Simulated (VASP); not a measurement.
# SiC (Moissanite): exact exchange and RPA correlation, part 6 of 7

Aim: total energies of SiC (Moissanite) from exact exchange and RPA correlation, beside cheaper functionals. The scan starts from a database cell, scaled to the smallest volume of the series. The cell is of the wurtzite type, one of the forms listed for this formula. The start is a cell from a database of measured crystal structures.

VASP 6.6.1, plane waves and PAW; the level of theory is named at each step.

So far. Step 28 (Orbitals for comparison: HSE06, volume ratio 1.02): The run ends at a pressure of -8.45 GPa, with forces up to 0.70 eV/Å. Step 29 (Comparison: HSE06, volume ratio 1.02): Its energy is -8.7102 eV an atom, on a zero of its own.

### 30. Orbitals, volume ratio 1.06

This step: LDA; plane waves and PAW (Si_GW, C_GW) (VASP 6.6.1).

The same chain follows at a volume ratio of 1.06.

The input, INCAR:

```
SYSTEM = SiC
PREC = Accurate
ENCUT = 460
EDIFF = 1E-08
NELM = 100
ISMEAR = 0
SIGMA = 0.05
LREAL = .FALSE.
ALGO = Normal
GGA = CA
NBANDS = 14
LORBIT = 11
LWAVE = .TRUE.
LCHARG = .FALSE.
KPAR = 4
```

The input, POSCAR:

```
SiC
1.0
    3.1363290418      0.0000000000      0.0000000000
   -1.5681645209      2.7161406248      0.0000000000
    0.0000000000      0.0000000000      5.1470055276
Si C
2 2
Direct
    0.6666666667      0.3333333333      0.5000000000
    0.3333333333      0.6666666667      0.0000000000
    0.6666666667      0.3333333333      0.8850000000
    0.3333333333      0.6666666667      0.3850000000
```

The input, KPOINTS:

```
Automatic mesh
0
Gamma
6 6 3
0 0 0
```

The projector-augmented-wave data sets are Si_GW and C_GW (LDA family, release 64).

On the command line:

```console
$ mpirun -np 4 vasp_std
```

The program printed:

```text
[... set-up lines as in an earlier step ...]
 entering main loop
       N       E                     dE             d eps       ncg     rms          rms(c)
DAV:   1     0.268129832727E+02    0.26813E+02   -0.70316E+03   458   0.957E+02
DAV:   2    -0.337747138478E+02   -0.60588E+02   -0.52859E+02   616   0.209E+02
DAV:   3    -0.367887329272E+02   -0.30140E+01   -0.29753E+01   560   0.417E+01
DAV:   4    -0.368969898952E+02   -0.10826E+00   -0.10808E+00   608   0.993E+00
[...]
DAV:  13    -0.330851035935E+02    0.23368E-06   -0.14138E-06   590   0.914E-03    0.400E-04
DAV:  14    -0.330851036120E+02   -0.18514E-07   -0.80457E-08   566   0.254E-03    0.135E-04
DAV:  15    -0.330851036146E+02   -0.26163E-08   -0.29050E-09   406   0.614E-04
   1 F= -.33085104E+02 E0= -.33085104E+02  d E =-.526343E-16
 writing wavefunctions
```

The job ended after 2.8 s (4 MPI ranks of Intel Xeon Platinum 8259CL at 2.50GHz (Skylake/Cascade Lake), shared host; peak memory 0.53 GiB).

Parts of OUTCAR (step 30):

```text
  Total       -4.0384587     -4.0384587     -4.6312911      0.0000000      0.0000000      0.0000000
  in kB     -147.5698789   -147.5698789   -169.2326493      0.0000000      0.0000000      0.0000000
  external PRESSURE =    -154.7908023 kB  Pullay stress =       0.0000000 kB

 POSITION                                       TOTAL-FORCE (eV/Angst)
 -----------------------------------------------------------------------------------
      1.56816      0.90538      2.57350        -0.000000      0.000000      0.648561
     -0.00000      1.81076      0.00000         0.000000     -0.000000      0.648561
      1.56816      0.90538      4.55510        -0.000000      0.000000     -0.648561
     -0.00000      1.81076      1.98160         0.000000     -0.000000     -0.648561
 -----------------------------------------------------------------------------------
    total drift:                               -0.000000      0.000000     -0.000421

  FREE ENERGIE OF THE ION-ELECTRON SYSTEM (eV)
  ---------------------------------------------------
  free  energy   TOTEN  =       -33.0851036146 eV

  energy  without entropy=      -33.0851036146  energy(sigma->0) =      -33.08510361

[... 1 part as in an earlier step ...]

[... 2 further parts left out ...]
[key lines of the parts left out:]
E-fermi :   7.6735
```

The printed pressure carries a basis-set error: in the mean of the scan, the starting functional's lies 0.9 GPa under the slope of its energy curve.

### 31. Exact exchange, volume ratio 1.06

This step: Hartree-Fock energy on LDA orbitals; plane waves and PAW (Si_GW, C_GW) (VASP 6.6.1).

Exact exchange at this point.

The input, INCAR:

```
SYSTEM = SiC
PREC = Accurate
ENCUT = 460
ISMEAR = 0
SIGMA = 0.05
LREAL = .FALSE.
GGA = CA
NBANDS = 14
ALGO = Eigenval
NELM = 1
LHFCALC = .TRUE.
AEXX = 1
ALDAC = 0
AGGAC = 0
PRECFOCK = Normal
LWAVE = .FALSE.
LCHARG = .FALSE.
```

POSCAR is that of step 30.

KPOINTS is that of step 30.

The run starts from files that an earlier step left in the folder.

On the command line:

```console
$ mpirun -np 4 vasp_std
```

The program printed:

```text
[... set-up lines as in an earlier step ...]
 entering main loop
       N       E                     dE             d eps       ncg     rms          rms(c)
EIG:   1    -0.498883611027E+02   -0.49888E+02    0.00000E+00     0   0.000E+00
   1 F= -.49888361E+02 E0= -.49888361E+02  d E =-.362019E-20
```

The job ended after 35 s (4 MPI ranks; peak memory 0.47 GiB; 2.2 min of CPU time).

Parts of OUTCAR (step 31):

```text
 POSITION                                       TOTAL-FORCE (eV/Angst)
 -----------------------------------------------------------------------------------
      1.56816      0.90538      2.57350         0.000000      0.000000      0.688222
     -0.00000      1.81076      0.00000         0.000000     -0.000000      0.688222
      1.56816      0.90538      4.55510         0.000000     -0.000000     -0.688222
     -0.00000      1.81076      1.98160        -0.000000      0.000000     -0.688222
 -----------------------------------------------------------------------------------
    total drift:                                0.000000     -0.000000      0.088471

  FREE ENERGIE OF THE ION-ELECTRON SYSTEM (eV)
  ---------------------------------------------------
  free  energy   TOTEN  =       -49.8883611027 eV

  energy  without entropy=      -49.8883611027  energy(sigma->0) =      -49.88836110

[... 2 parts as in an earlier step ...]

[... 1 further part left out ...]
[key lines of the parts left out:]
E-fermi :   7.7147
```

The Hartree-Fock energy on these orbitals is -12.4721 eV an atom.

### 32. Empty bands, volume ratio 1.06

This step: LDA; plane waves and PAW (Si_GW, C_GW) (VASP 6.6.1).

The empty bands are made again, for the run that follows.

The input, INCAR:

```
SYSTEM = SiC
PREC = Accurate
ENCUT = 460
ISMEAR = 0
SIGMA = 0.05
LREAL = .FALSE.
GGA = CA
NBANDS = 1008
ALGO = Exact
NELM = 1
LWAVE = .TRUE.
LCHARG = .FALSE.
LOPTICS = .TRUE.
NEDOS = 1000
CSHIFT = 0.1
```

POSCAR is that of step 31.

KPOINTS is that of step 31.

On the command line:

```console
$ mpirun -np 4 vasp_std
```

The program printed:

```text
[banner, memory and clock lines left out]
running    4 mpi-ranks, on    1 nodes
[...]
LDA part: xc-table for (Slater(with rela. corr.)+CA(PZ))
 , standard interpolation
 found WAVECAR, reading the header
  number of bands has changed, file:    14 present:  1008
  trying to continue reading WAVECAR, but it might fail
 POSCAR, INCAR and KPOINTS ok, starting setup
[...]
reading WAVECAR
 random initialization beyond band           14
 the WAVECAR file was read successfully
 initial charge from wavefunction
 entering main loop
       N       E                     dE             d eps       ncg     rms          rms(c)
DIA:   1    -0.330851036153E+02   -0.33085E+02    0.00000E+00     0   0.000E+00
   1 F= -.33085104E+02 E0= -.33085104E+02  d E =-.946104E-42
 writing wavefunctions
 optical routines
 imaginary and real dielectric function
 recalculating local potential from charge density
 direction            1
 direction            2
 direction            3
```

It took 14 s on 4 MPI ranks; peak memory 0.85 GiB; 55 s of CPU time.

OUTCAR, selected parts (step 32):

```text
  Total       -4.0385142     -4.0385142     -4.6313668      0.0000000      0.0000000     -0.0000000
  in kB     -147.5719062   -147.5719062   -169.2354151      0.0000000      0.0000000     -0.0000000
  external PRESSURE =    -154.7930758 kB  Pullay stress =       0.0000000 kB

 POSITION                                       TOTAL-FORCE (eV/Angst)
 -----------------------------------------------------------------------------------
      1.56816      0.90538      2.57350         0.000000     -0.000000      0.648566
     -0.00000      1.81076      0.00000        -0.000000      0.000000      0.648566
      1.56816      0.90538      4.55510         0.000000      0.000000     -0.648566
     -0.00000      1.81076      1.98160        -0.000000     -0.000000     -0.648566
 -----------------------------------------------------------------------------------
    total drift:                               -0.000000      0.000000     -0.000432

  FREE ENERGIE OF THE ION-ELECTRON SYSTEM (eV)
  ---------------------------------------------------
  free  energy   TOTEN  =       -33.0851036153 eV

  energy  without entropy=      -33.0851036153  energy(sigma->0) =      -33.08510362

[... 1 part as in an earlier step ...]

[... 2 further parts left out ...]
[key lines of the parts left out:]
E-fermi :   7.8736
```

WAVECAR now holds 1008 bands for 16 electrons.

### 33. RPA correlation, volume ratio 1.06

This step: RPA correlation on LDA orbitals; plane waves and PAW (Si_GW, C_GW) (VASP 6.6.1).

RPA correlation at this point.

The input, INCAR:

```
SYSTEM = SiC
PREC = Accurate
ENCUT = 460
ISMEAR = 0
SIGMA = 0.05
LREAL = .FALSE.
GGA = CA
NBANDS = 1008
ALGO = ACFDT
ENCUTGW = 200
NOMEGA = 12
PRECFOCK = Fast
LWAVE = .FALSE.
LCHARG = .FALSE.
```

POSCAR is that of step 32.

KPOINTS is that of step 32.

On the command line:

```console
$ mpirun -np 4 vasp_std
```

The program printed:

```text
[banner, memory and clock lines left out]
running    4 mpi-ranks, on    1 nodes
[...]
LDA part: xc-table for (Slater(with rela. corr.)+CA(PZ))
 , standard interpolation
 found WAVECAR, reading the header
 POSCAR, INCAR and KPOINTS ok, starting setup
[...]
reading WAVECAR
 the WAVECAR file was read successfully
 initial charge from wavefunction
 available memory per node:    136.46 GB, setting MAXMEM to    139730

 The Fermi energy was updated, please check that it is located mid-gap
 values below the HOMO (VB) or above the LUMO (CB) will cause erroneous energies
 E-fermi :   8.5513

 the WAVEDER file was read successfully
 set NWRITE>2 for more details about minimax calculation
 number of imaginary grid points requested:      12
 number of distinct grids requested:  1
 quadrature errors minimized for energies in [ 0.230E+01, 0.461E+03 ]
 bosonic grid (T=0, re) determined with error: 0.2023E-07
 bosonic grid (re): 0.2023E-07
       0.5285       1.7107       3.3088       5.7471       9.7227
[...]
NQ=   8    0.0000    0.0000    0.3333,
|.........|.........|.........|.........
 performed      82064000 updates of chi_q(r,r)
 total number of BLAS operations      52691.41 Gflops
NQ=   9    0.1667    0.0000    0.3333,
|.........|.........|.........|.........
 performed      92322000 updates of chi_q(r,r)
 total number of BLAS operations      59498.76 Gflops
NQ=  10    0.3333    0.0000    0.3333,
|.........|.........|.........|.........
 performed     102580000 updates of chi_q(r,r)
 total number of BLAS operations      65979.21 Gflops
NQ=  11    0.5000    0.0000    0.3333,
|.........|.........|.........|.........
 performed     112838000 updates of chi_q(r,r)
 total number of BLAS operations      72505.87 Gflops
NQ=  12    0.1667    0.1667    0.3333,
|.........|.........|.........|.........
 performed     123096000 updates of chi_q(r,r)
 total number of BLAS operations      79172.13 Gflops
NQ=  13    0.3333    0.1667    0.3333,
|.........|.........|.........|.........
 performed     133354000 updates of chi_q(r,r)
 total number of BLAS operations      85606.54 Gflops
NQ=  14    0.3333    0.3333    0.3333,
|.........|.........|.........|.........
 performed     143612000 updates of chi_q(r,r)
 total number of BLAS operations      91723.25 Gflops
 entering main loop
```

Elapsed: 14 min, on 4 MPI ranks; peak memory 2.6 GiB; 56 min of CPU time.

From OUTCAR (step 33):

```text
      cutoff energy     smooth cutoff   RPA   correlation   Hartree contr. to MP2
---------------------------------------------------------------------------------
            200.000           160.000      -24.7434774737      -40.0527877187
            190.476           152.381      -24.6213325623      -39.9196225141
            181.406           145.125      -24.4903122985      -39.7756781708
            172.768           138.214      -24.3498579338      -39.6200362725
            164.541           131.632      -24.1989608287      -39.4512756299
            156.705           125.364      -24.0386475905      -39.2702463075
            149.243           119.394      -23.8665990541      -39.0739777335
            142.136           113.709      -23.6837968700      -38.8634206606
  linear regression

[... 2 parts as in an earlier step ...]

[... 2 further parts left out ...]
[key lines of the parts left out:]
E-fermi :   8.5513
```

Extrapolated by the program to an infinite response cutoff, the correlation energy is -6.5814 eV an atom, -10 meV against the point before. With exact exchange the total is -19.0535 eV an atom.

### 34. Comparison: r2SCAN, volume ratio 1.06

This step: r2SCAN; plane waves and PAW (Si_GW, C_GW) (VASP 6.6.1).

The comparison at this point.

The input, INCAR:

```
SYSTEM = SiC
PREC = Accurate
ENCUT = 460
EDIFF = 1E-06
NELM = 100
ISMEAR = 0
SIGMA = 0.05
LREAL = .FALSE.
ALGO = Normal
METAGGA = R2SCAN
LASPH = .TRUE.
NBANDS = 14
LWAVE = .FALSE.
LCHARG = .FALSE.
KPAR = 4
```

POSCAR is that of step 33.

KPOINTS is that of step 33.

On the command line:

```console
$ mpirun -np 4 vasp_std
```

The program printed:

```text
[... set-up lines as in an earlier step ...]
 entering main loop
       N       E                     dE             d eps       ncg     rms          rms(c)
DAV:   1    -0.600303575764E+02   -0.60030E+02   -0.72615E+03   458   0.990E+02
DAV:   2    -0.122420863260E+03   -0.62391E+02   -0.54324E+02   614   0.215E+02
DAV:   3    -0.125522796973E+03   -0.31019E+01   -0.30609E+01   560   0.429E+01
DAV:   4    -0.125631001334E+03   -0.10820E+00   -0.10803E+00   594   0.102E+01
[...]
DAV:  11    -0.118567019567E+03    0.99254E-04   -0.36023E-04   586   0.178E-01    0.897E-03
DAV:  12    -0.118567023603E+03   -0.40367E-05   -0.18425E-05   566   0.375E-02    0.430E-03
DAV:  13    -0.118567024088E+03   -0.48405E-06   -0.32568E-06   538   0.154E-02
   1 F= -.11856702E+03 E0= -.11856702E+03  d E =-.683452E-11
```

Elapsed: 11 s, on 4 MPI ranks; peak memory 0.59 GiB.

OUTCAR, selected parts (step 34):

```text
  Total       -3.3603787     -3.3603787     -3.8508783      0.0000000      0.0000000      0.0000000
  in kB     -122.7920649   -122.7920649   -140.7154767      0.0000000      0.0000000      0.0000000
  external PRESSURE =    -128.7665355 kB  Pullay stress =       0.0000000 kB

 POSITION                                       TOTAL-FORCE (eV/Angst)
 -----------------------------------------------------------------------------------
      1.56816      0.90538      2.57350         0.000000     -0.000000      0.680288
     -0.00000      1.81076      0.00000        -0.000000      0.000000      0.680288
      1.56816      0.90538      4.55510         0.000000      0.000000     -0.680288
     -0.00000      1.81076      1.98160         0.000000      0.000000     -0.680288
 -----------------------------------------------------------------------------------
    total drift:                               -0.000000      0.000000      0.002474

  FREE ENERGIE OF THE ION-ELECTRON SYSTEM (eV)
  ---------------------------------------------------
  free  energy   TOTEN  =      -118.5670240875 eV

  energy  without entropy=     -118.5670240875  energy(sigma->0) =     -118.56702409

[... 2 parts as in an earlier step ...]

[... 1 further part left out ...]
[key lines of the parts left out:]
E-fermi :   7.7293
```

Its energy is -29.6418 eV an atom, on a zero of its own.

### 35. Orbitals for comparison: HSE06, volume ratio 1.06

This step: LDA; plane waves and PAW (Si_GW, C_GW) (VASP 6.6.1).

Starting orbitals, as before.

The input, INCAR:

```
SYSTEM = SiC
PREC = Accurate
ENCUT = 460
EDIFF = 1E-05
NELM = 100
ISMEAR = 0
SIGMA = 0.05
LREAL = .FALSE.
ALGO = Normal
GGA = CA
NBANDS = 14
LORBIT = 11
LWAVE = .TRUE.
LCHARG = .FALSE.
KPAR = 4
```

POSCAR is that of step 34.

KPOINTS is that of step 34.

On the command line:

```console
$ mpirun -np 4 vasp_std
```

The program printed:

```text
[... set-up lines as in an earlier step ...]
 entering main loop
       N       E                     dE             d eps       ncg     rms          rms(c)
[... 11 cycles as in an earlier step ...]
DAV:  12    -0.330851036223E+02   -0.23758E-06   -0.52850E-06   418   0.230E-02
   1 F= -.33085104E+02 E0= -.33085104E+02  d E =-.553643E-16
 writing wavefunctions
```

Elapsed: 2.8 s, on 4 MPI ranks; peak memory 0.51 GiB; 8.8 s of CPU time.

(Part 6 of 7 ends here.)

[Lines on the potential files, build, host, timing and source positions are cut from VASP's logs without a mark.]

[Logs are printed without paths, hosts, clocks, repeated set-up lines and the standing remarks that a program may print on its own settings, such as how far it seeks lower states.]

[Hosts, paths, dates, database ids (printed as entryN), source tags and the programs' standing remarks are cut or masked in the printed files.]

[Pressures printed for these runs are not shown converged in the cutoff: they can be off by several GPa and have the wrong sign.]
